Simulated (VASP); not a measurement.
# HfCo (Pm-3m) in VASP: further runs, part 2 of 2

VASP 6.6.1. Earlier steps stand in the parts before.

## (4) Relaxation of cell and atoms, r2SCAN+D4, collinear spin, ferromagnetic start

Input file INCAR:

```
SYSTEM = HfCo
PREC     = Accurate       ! precision mode
ENCUT    = 600            ! plane-wave cutoff, eV
EDIFF    = 1E-7           ! SCF threshold, eV
ISMEAR   = 1              ! smearing method
SIGMA    = 0.1            ! smearing width, eV
LREAL    = .False.        ! projectors in reciprocal space
LASPH    = .True.         ! aspherical terms in the spheres
NELM     = 100            ! most SCF steps
ALGO     = Normal         ! electronic algorithm
ISIF     = 3              ! what is computed and relaxed
LWAVE    = .False.        ! write WAVECAR
LCHARG   = .False.        ! write CHGCAR
ISPIN    = 2              ! spin polarisation
MAGMOM   = 0 2            ! initial moments
LORBIT   = 11             ! projections on sites
LMAXMIX  = 4              ! l up to which the mixer works
METAGGA  = R2SCAN         ! meta-GGA
LMIXTAU  = .True.       
IVDW     = 13             ! dispersion correction
VDW_S6   = 1.0          
VDW_S8   = 0.6018749    
VDW_A1   = 0.51559235   
VDW_A2   = 5.77342911   
IBRION   = 2              ! ionic algorithm
NSW      = 60             ! ionic steps
EDIFFG   = -0.02          ! ionic threshold
```

Input file KPOINTS:

```
regular mesh
0
Gamma
  8 8 8
  0 0 0
```

Input file POSCAR:

```
HfCo
1.0
    3.1640000000      0.0000000000      0.0000000000
    0.0000000000      3.1640000000      0.0000000000
    0.0000000000      0.0000000000      3.1640000000
Hf Co
1 1
Direct
    0.5000000000      0.5000000000      0.5000000000
    0.0000000000      0.0000000000      0.0000000000
```

Potentials or basis: VASP PAW PBE potentials, release 64 (Hf_pv, Co).

Run with:

```sh
$ cat potpaw_PBE.64/Hf_pv/POTCAR potpaw_PBE.64/Co/POTCAR > POTCAR
$ mpirun -np 1 vasp_std > vasp.out
```

OUTCAR:

```text
SYSTEM = HfCo
   PREC = Accurate
   ENCUT = 600
   EDIFF = 1E-7
   ISMEAR = 1
   LREAL = .False.
   LASPH = .True.
   NELM = 100
   ISIF = 3
   ISPIN = 2
   LORBIT = 11
   METAGGA = R2SCAN
   IVDW = 13
   IBRION = 2
   NSW = 60
   EDIFFG = -0.02

 ion  position               nearest neighbor table
   1  0.500  0.500  0.500-   2 2.74   2 2.74   2 2.74   2 2.74   2 2.74   2 2.74   2 2.74   2 2.74

   2  0.000  0.000  0.000-   1 2.74   1 2.74   1 2.74   1 2.74   1 2.74   1 2.74   1 2.74   1 2.74

  LATTYP: Found a simple cubic cell.
 ALAT       =     3.1640000000

  Lattice vectors:

 A1 = (   3.1640000000,   0.0000000000,   0.0000000000)
 A2 = (   0.0000000000,   3.1640000000,   0.0000000000)
 A3 = (   0.0000000000,   0.0000000000,   3.1640000000)

Analysis of symmetry for initial positions (statically):
=====================================================================
 Subroutine PRICEL returns:
 Original cell was already a primitive cell.

 Routine SETGRP: Setting up the symmetry group for a
 simple cubic supercell.

 Subroutine GETGRP returns: Found 48 space group operations
 (whereof 48 operations were pure point group operations)
 out of a pool of 48 trial point group operations.

The static configuration has the point symmetry O_h .

Analysis of symmetry for dynamics (positions and initial velocities):
=====================================================================
 Subroutine PRICEL returns:
 Original cell was already a primitive cell.

 Routine SETGRP: Setting up the symmetry group for a
 simple cubic supercell.

 Subroutine GETGRP returns: Found 48 space group operations
 (whereof 48 operations were pure point group operations)
 out of a pool of 48 trial point group operations.

The dynamic configuration has the point symmetry O_h .

Analysis of structural, dynamic, and magnetic symmetry:
=====================================================================
 Subroutine PRICEL returns:
 Original cell was already a primitive cell.

 Routine SETGRP: Setting up the symmetry group for a
 simple cubic supercell.

 Subroutine GETGRP returns: Found 48 space group operations
 (whereof 48 operations were pure point group operations)
 out of a pool of 48 trial point group operations.

The overall configuration has the point symmetry O_h .

 Subroutine INISYM returns: Found 48 space group operations
 (whereof 48 operations are pure point group operations),
 and found     1 'primitive' translations

----------------------------------------------------------------------------------------

                                     Primitive cell

  volume of cell :      31.6745

  direct lattice vectors                    reciprocal lattice vectors
     3.164000000  0.000000000  0.000000000     0.316055626  0.000000000  0.000000000
     0.000000000  3.164000000  0.000000000     0.000000000  0.316055626  0.000000000
     0.000000000  0.000000000  3.164000000     0.000000000  0.000000000  0.316055626

  length of vectors
     3.164000000  3.164000000  3.164000000     0.316055626  0.316055626  0.316055626

  position of ions in fractional coordinates (direct lattice)
     0.500000000  0.500000000  0.500000000
     0.000000000  0.000000000  0.000000000

  ion indices of the primitive-cell ions
   primitive index   ion index
                 1           1
                 2           2

[... 65 lines left out ...]
   ISPIN  =      2    spin polarized calculation?
   LNONCOLLINEAR =      F non collinear calculations
   LSORBIT =      F    spin-orbit coupling
   LASPH  =      T    aspherical Exc in radial PAW
   ENCUT  =  600.0 eV  44.10 Ry    6.64 a.u.   6.32  6.32  6.32*2*pi/ulx,y,z
   NELM   =    100;   NELMIN=  2; NELMDL= -5     # of ELM steps
   EDIFF  = 0.1E-06   stopping-criterion for ELM
   LREAL  =      F    real-space projection
   EDIFFG = -.2E-01   stopping-criterion for IOM
   NSW    =     60    number of steps for IOM
   IBRION =      2    ionic relax: 0-MD 1-quasi-New 2-CG
   NFREE  =      1    steps in history (QN), initial steepest desc. (CG)
   ISIF   =      3    stress and relaxation
   ISYM   =      2    0-nonsym 1-usesym 2-fastsym
   POTIM  = 0.5000    time-step for ionic-motion
   TEBEG  =    0.0;   TEEND  =   0.0 temperature during run
   PSTRESS=    0.0 pullay stress
   NELECT =      19.0000    total number of electrons
   NUPDOWN=      -1.0000    fix difference up-down
   EMIN   =  10.00;   EMAX   =-10.00  energy-range for DOS
   EFERMI =   0.00;   METHOD = LEGACY
   ISMEAR =     1;   SIGMA  =   0.10  broadening in eV -4-tet -1-fermi 0-gaus
   EFERMI_NEDOS =   21; number of points for ismear=-14 and -15
   IALGO  =     38    algorithm
   IMIX   =      4    mixing-type and parameters
     AMIX     =   0.40;   BMIX     =  1.00
     AMIX_MAG =   1.60;   BMIX_MAG =  1.00
  volume/ion in A,a.u.               =      15.84       106.87
  Fermi-wavevector in a.u.,A,eV,Ry     =   1.380669  2.609086 25.936061  1.906247
  Thomas-Fermi vector in A             =   2.505525
   LORBIT       =     11    0 simple, 1 ext, 2 COOP (PROOUT), +10 PAW based schemes
   METAGGA = R2SCAN    functional components
   LHFCALC =     F    Hartree Fock is set to
   AEXX    =    0.0000 exact exchange contribution
   IVDW    =    13    specifies the selected vdW correction
   LEPSILON=     F    determine dielectric tensor
   LRPA    =     F    only Hartree local field effects (RPA)
 conjugate gradient relaxation of ions
 spin polarized calculation
 Methfessel and Paxton  Order N= 1 SIGMA  =   0.10
  energy-cutoff  :      600.00
  volume of cell :       31.67
 maximum number of plane-waves:      1074
 NGX is ok and might be reduce to    28
   NGX = 13   NGY = 13   NGZ = 13

--------------------------------------- Ionic step        1  -------------------------------------------

 number of electron      19.0000002 magnetization       0.0003073

 number of electron      19.0000002 magnetization      -0.0000018

 Free energy of the ion-electron system (eV)
  ---------------------------------------------------
  ext. energy  EPLUGINS =         0.00000000
  ---------------------------------------------------
  free energy    TOTEN  =       -58.90002640 eV

  energy without entropy =      -58.90037205  energy(sigma->0) =      -58.90014162

------------------------ aborting loop because EDIFF is reached ----------------------------------------

  DFT-D4 for vdW energy calculation

  Edisp (eV):   -0.18377
[... 117 lines left out ...]
 number of electron      18.9999995 magnetization       0.0000016

 number of electron      18.9999995 magnetization      -0.0001181

 Free energy of the ion-electron system (eV)
  ---------------------------------------------------
  ext. energy  EPLUGINS =         0.00000000
  ---------------------------------------------------
  free energy    TOTEN  =       -58.92541797 eV

  energy without entropy =      -58.92542312  energy(sigma->0) =      -58.92541969

 E-fermi :   7.6101     XC(G=0): -13.5121

 val. band max:        7.4510058978   @ k =   0.5000   0.5000   0.1250
 cond. band min:       7.6120616791   @ k =   0.5000   0.3750   0.2500
 fundamental gap:      0.1610557813
 Fermi energy:         7.6100692399

 spin component 1

 k-point     1 :       0.0000    0.0000    0.0000
  band No.  band energies     occupation
      1     -24.0841      1.00000
      2     -24.0841      1.00000
      3     -24.0841      1.00000
      4      -1.2985      1.00000
      5       3.4313      1.00000
      6       3.4313      1.00000
      7       5.8852      1.00000
      8       5.8852      1.00000
      9       5.8852      1.00000
     10       8.7783     -0.00000
     11       8.7783     -0.00000
     12      13.2092      0.00000
     13      13.2092      0.00000
     14      13.2092      0.00000
[... 379 lines left out ...]
      3     -24.0720      1.00000
      4       2.8331      1.00000
      5       3.5896      1.00000
      6       4.9908      1.00000
      7       5.0095      1.00000
      8       6.1751      1.00000
      9       6.8294      1.00000
     10       7.1433      1.00000
     11       8.1809     -0.00000
     12       9.5567     -0.00000
     13      12.1658      0.00000
     14      12.3677      0.00000

 [... further k-points ...]

 spin component 2

 k-point     1 :       0.0000    0.0000    0.0000
  band No.  band energies     occupation
      1     -24.0841      1.00000
      2     -24.0841      1.00000
      3     -24.0841      1.00000
      4      -1.2985      1.00000
      5       3.4312      1.00000
      6       3.4312      1.00000
      7       5.8851      1.00000
      8       5.8851      1.00000
      9       5.8851      1.00000
     10       8.7782     -0.00000
     11       8.7782     -0.00000
     12      13.2092      0.00000
     13      13.2092      0.00000
     14      13.2092      0.00000
[... 424 lines left out ...]
  FREE ENERGIE OF THE ION-ELECTRON SYSTEM (eV)
  ---------------------------------------------------
  free  energy   TOTEN  =       -59.1164554530 eV

  energy  without entropy=      -59.1164606047  energy(sigma->0) =      -59.11645717

 reached required accuracy - stopping structural energy minimisation

 total charge

# of ion       s       p       d       tot
------------------------------------------
    1        0.413   6.566   1.552   8.531
    2        0.544   0.471   7.391   8.406
--------------------------------------------------
tot          0.958   7.037   8.942  16.937

 magnetization (x)

# of ion       s       p       d       tot
------------------------------------------
    1       -0.000   0.000  -0.000  -0.000
    2       -0.000  -0.000  -0.000  -0.000
--------------------------------------------------
tot         -0.000  -0.000  -0.000  -0.000
```

Run time: 18 min. Hardware: 1 thread of Intel Xeon Platinum 8259CL at 2.50GHz (Skylake/Cascade Lake), shared host; peak memory 0.23 GiB.

Results:

```yaml
Free_energy: -59.1165 eV
Relaxed_volume: 15.14 Å³/atom
Relaxed_cell: a = 3.117 Å, b = 3.117 Å, c = 3.117 Å, α = 90.00°, β = 90.00°, γ = 90.00°
Space_group_after_relaxing_to_0.05_Å: Pm-3m (No. 221)
Energy_gained_by_relaxing: 16.3 meV/atom
Ionic_steps: 4
Pressure_after_relaxing: 0.1 GPa
Band_gap_on_the_k_mesh: none (metal or under the smearing width)
Net_moment: 0.00 μB per cell
Valence_electrons_inside_the_program's_atomic_spheres: Hf 8.53; Co 8.41
Dispersion_energy_per_atom: -0.096 eV
```

Step by step:
```
step  energy change (eV)  largest force (eV/Å)  pressure (GPa)  volume (Å³)
   1              0.0000                0.0000           -7.42        31.67
   2              0.0410                0.0000           13.09        28.43
   3             -0.0327                0.0000           -0.33        30.34
   4             -0.0327                0.0000            0.12        30.29
```

Final structure:
```
Hf Co
1.0
     3.11713    0.00000    0.00000
     0.00000    3.11713    0.00000
     0.00000    0.00000    3.11713
Hf Co
1 1
Cartesian
  1.5586 1.5586 1.5586
  0.0000 0.0000 0.0000
```

Levels at points of the mesh, in eV from the Fermi level:
Spin up:
| k point | band 7 | band 8 | band 9 | band 10 | band 11 | band 12 |
| --- | --- | --- | --- | --- | --- | --- |
| (0.00, 0.00, 0.00) | -1.72 | -1.72 | -1.72 | 1.17 | 1.17 | 5.60 |
| (0.50, 0.00, 0.00) | -1.79 | -1.79 | -1.39 | -0.80 | -0.17 | 1.49 |
| (0.50, 0.50, 0.00) | -2.68 | -0.73 | -0.33 | 0.51 | 0.51 | 1.65 |
| (0.50, 0.50, 0.50) | -2.43 | -2.43 | -2.43 | -0.69 | -0.69 | 5.25 |
Spin down:
```tsv
k point	band 7	band 8	band 9	band 10	band 11	band 12
(0.00, 0.00, 0.00)	-1.72	-1.72	-1.72	1.17	1.17	5.60
(0.50, 0.00, 0.00)	-1.79	-1.79	-1.39	-0.80	-0.17	1.49
(0.50, 0.50, 0.00)	-2.68	-0.73	-0.33	0.51	0.51	1.65
(0.50, 0.50, 0.50)	-2.43	-2.43	-2.43	-0.69	-0.69	5.25
```

Caveat: the starting moments collapsed, and a magnetic state may lie lower; the PAW data sets were made with another functional, which shifts forces and pressure a little; pairwise dispersion overbinds metals, which lowers pressure and volume.

## (5) Single point, PBE, collinear spin, ferromagnetic start

Input file INCAR:

```
  PREC = Accurate
  ENCUT = 520
  EDIFF = 1E-6
  ISMEAR = -1
  SIGMA = 0.05
  LREAL = False
  LASPH = True
  NELM = 100
  ALGO = Normal
  ISIF = 2
  LWAVE = False
  LCHARG = False
  ISPIN = 2
  MAGMOM = 0 3.5
  LORBIT = 11
  LMAXMIX = 4
  GGA = PE
  NBANDS = 20
```

Input file KPOINTS:

```
Automatic mesh
0
Gamma
  8 8 8
```

POSCAR is that of step 4.

Run with:

```sh
$ cat potpaw_PBE.64/Hf_pv/POTCAR potpaw_PBE.64/Co/POTCAR > POTCAR
$ mpirun -np 1 vasp_std > vasp.out
```

Wall time 44 s (1 thread of Intel Xeon Platinum 8259CL at 2.50GHz (Skylake/Cascade Lake), shared host); peak memory 0.17 GiB.

Results (log left out):

- Free energy: -17.7390 eV
- Pressure: -2.8 GPa
- Band gap on the k mesh: none (metal or under the smearing width)
- Net moment: 0.00 μB per cell
- Valence electrons inside the program's atomic spheres: Hf 8.43; Co 8.28

Levels at points of the mesh, in eV from the Fermi level:
Spin up:
| k point | band 7 | band 8 | band 9 | band 10 | band 11 | band 12 |
| --- | --- | --- | --- | --- | --- | --- |
| (0.00, 0.00, 0.00) | -1.39 | -1.39 | -1.39 | 1.05 | 1.05 | 5.18 |
| (0.50, 0.00, 0.00) | -1.43 | -1.43 | -1.07 | -0.72 | -0.15 | 1.43 |
| (0.50, 0.50, 0.00) | -2.27 | -0.66 | -0.30 | 0.69 | 0.69 | 1.58 |
| (0.50, 0.50, 0.50) | -2.02 | -2.02 | -2.02 | -0.63 | -0.63 | 4.77 |
Spin down:
```tsv
k point	band 6	band 7	band 8	band 9	band 10	band 11	band 12	band 13
(0.00, 0.00, 0.00)	-3.72	-1.39	-1.39	-1.39	1.05	1.05	5.18	5.18
(0.50, 0.00, 0.00)	-2.16	-1.43	-1.43	-1.07	-0.72	-0.16	1.43	1.43
(0.50, 0.50, 0.00)	-2.27	-2.27	-0.67	-0.31	0.69	0.69	1.58	4.10
(0.50, 0.50, 0.50)	-2.46	-2.03	-2.03	-2.03	-0.64	-0.64	4.76	6.68
```

Caveat: the starting moments collapsed, and a magnetic state may lie lower. Spin-orbit coupling is left out, which matters for the levels of Hf.

## (6) The reference run

An earlier run on the cell as given: functional PBE; potentials or basis VASP PAW PBE potentials, release 64 (Hf_pv, Co); cutoff 520 eV; k mesh 8 × 8 × 8; occupations fermi-dirac, width 0.05 eV; collinear spin, ferromagnetic start; starting moments [0.0, 2.0] μB.

- Pressure: -2.8 GPa
- Band gap on the k mesh: none (metal or under the smearing width)
- Net moment: 0.00 μB per cell
- Valence electrons inside the program's atomic spheres: Hf 8.43; Co 8.28
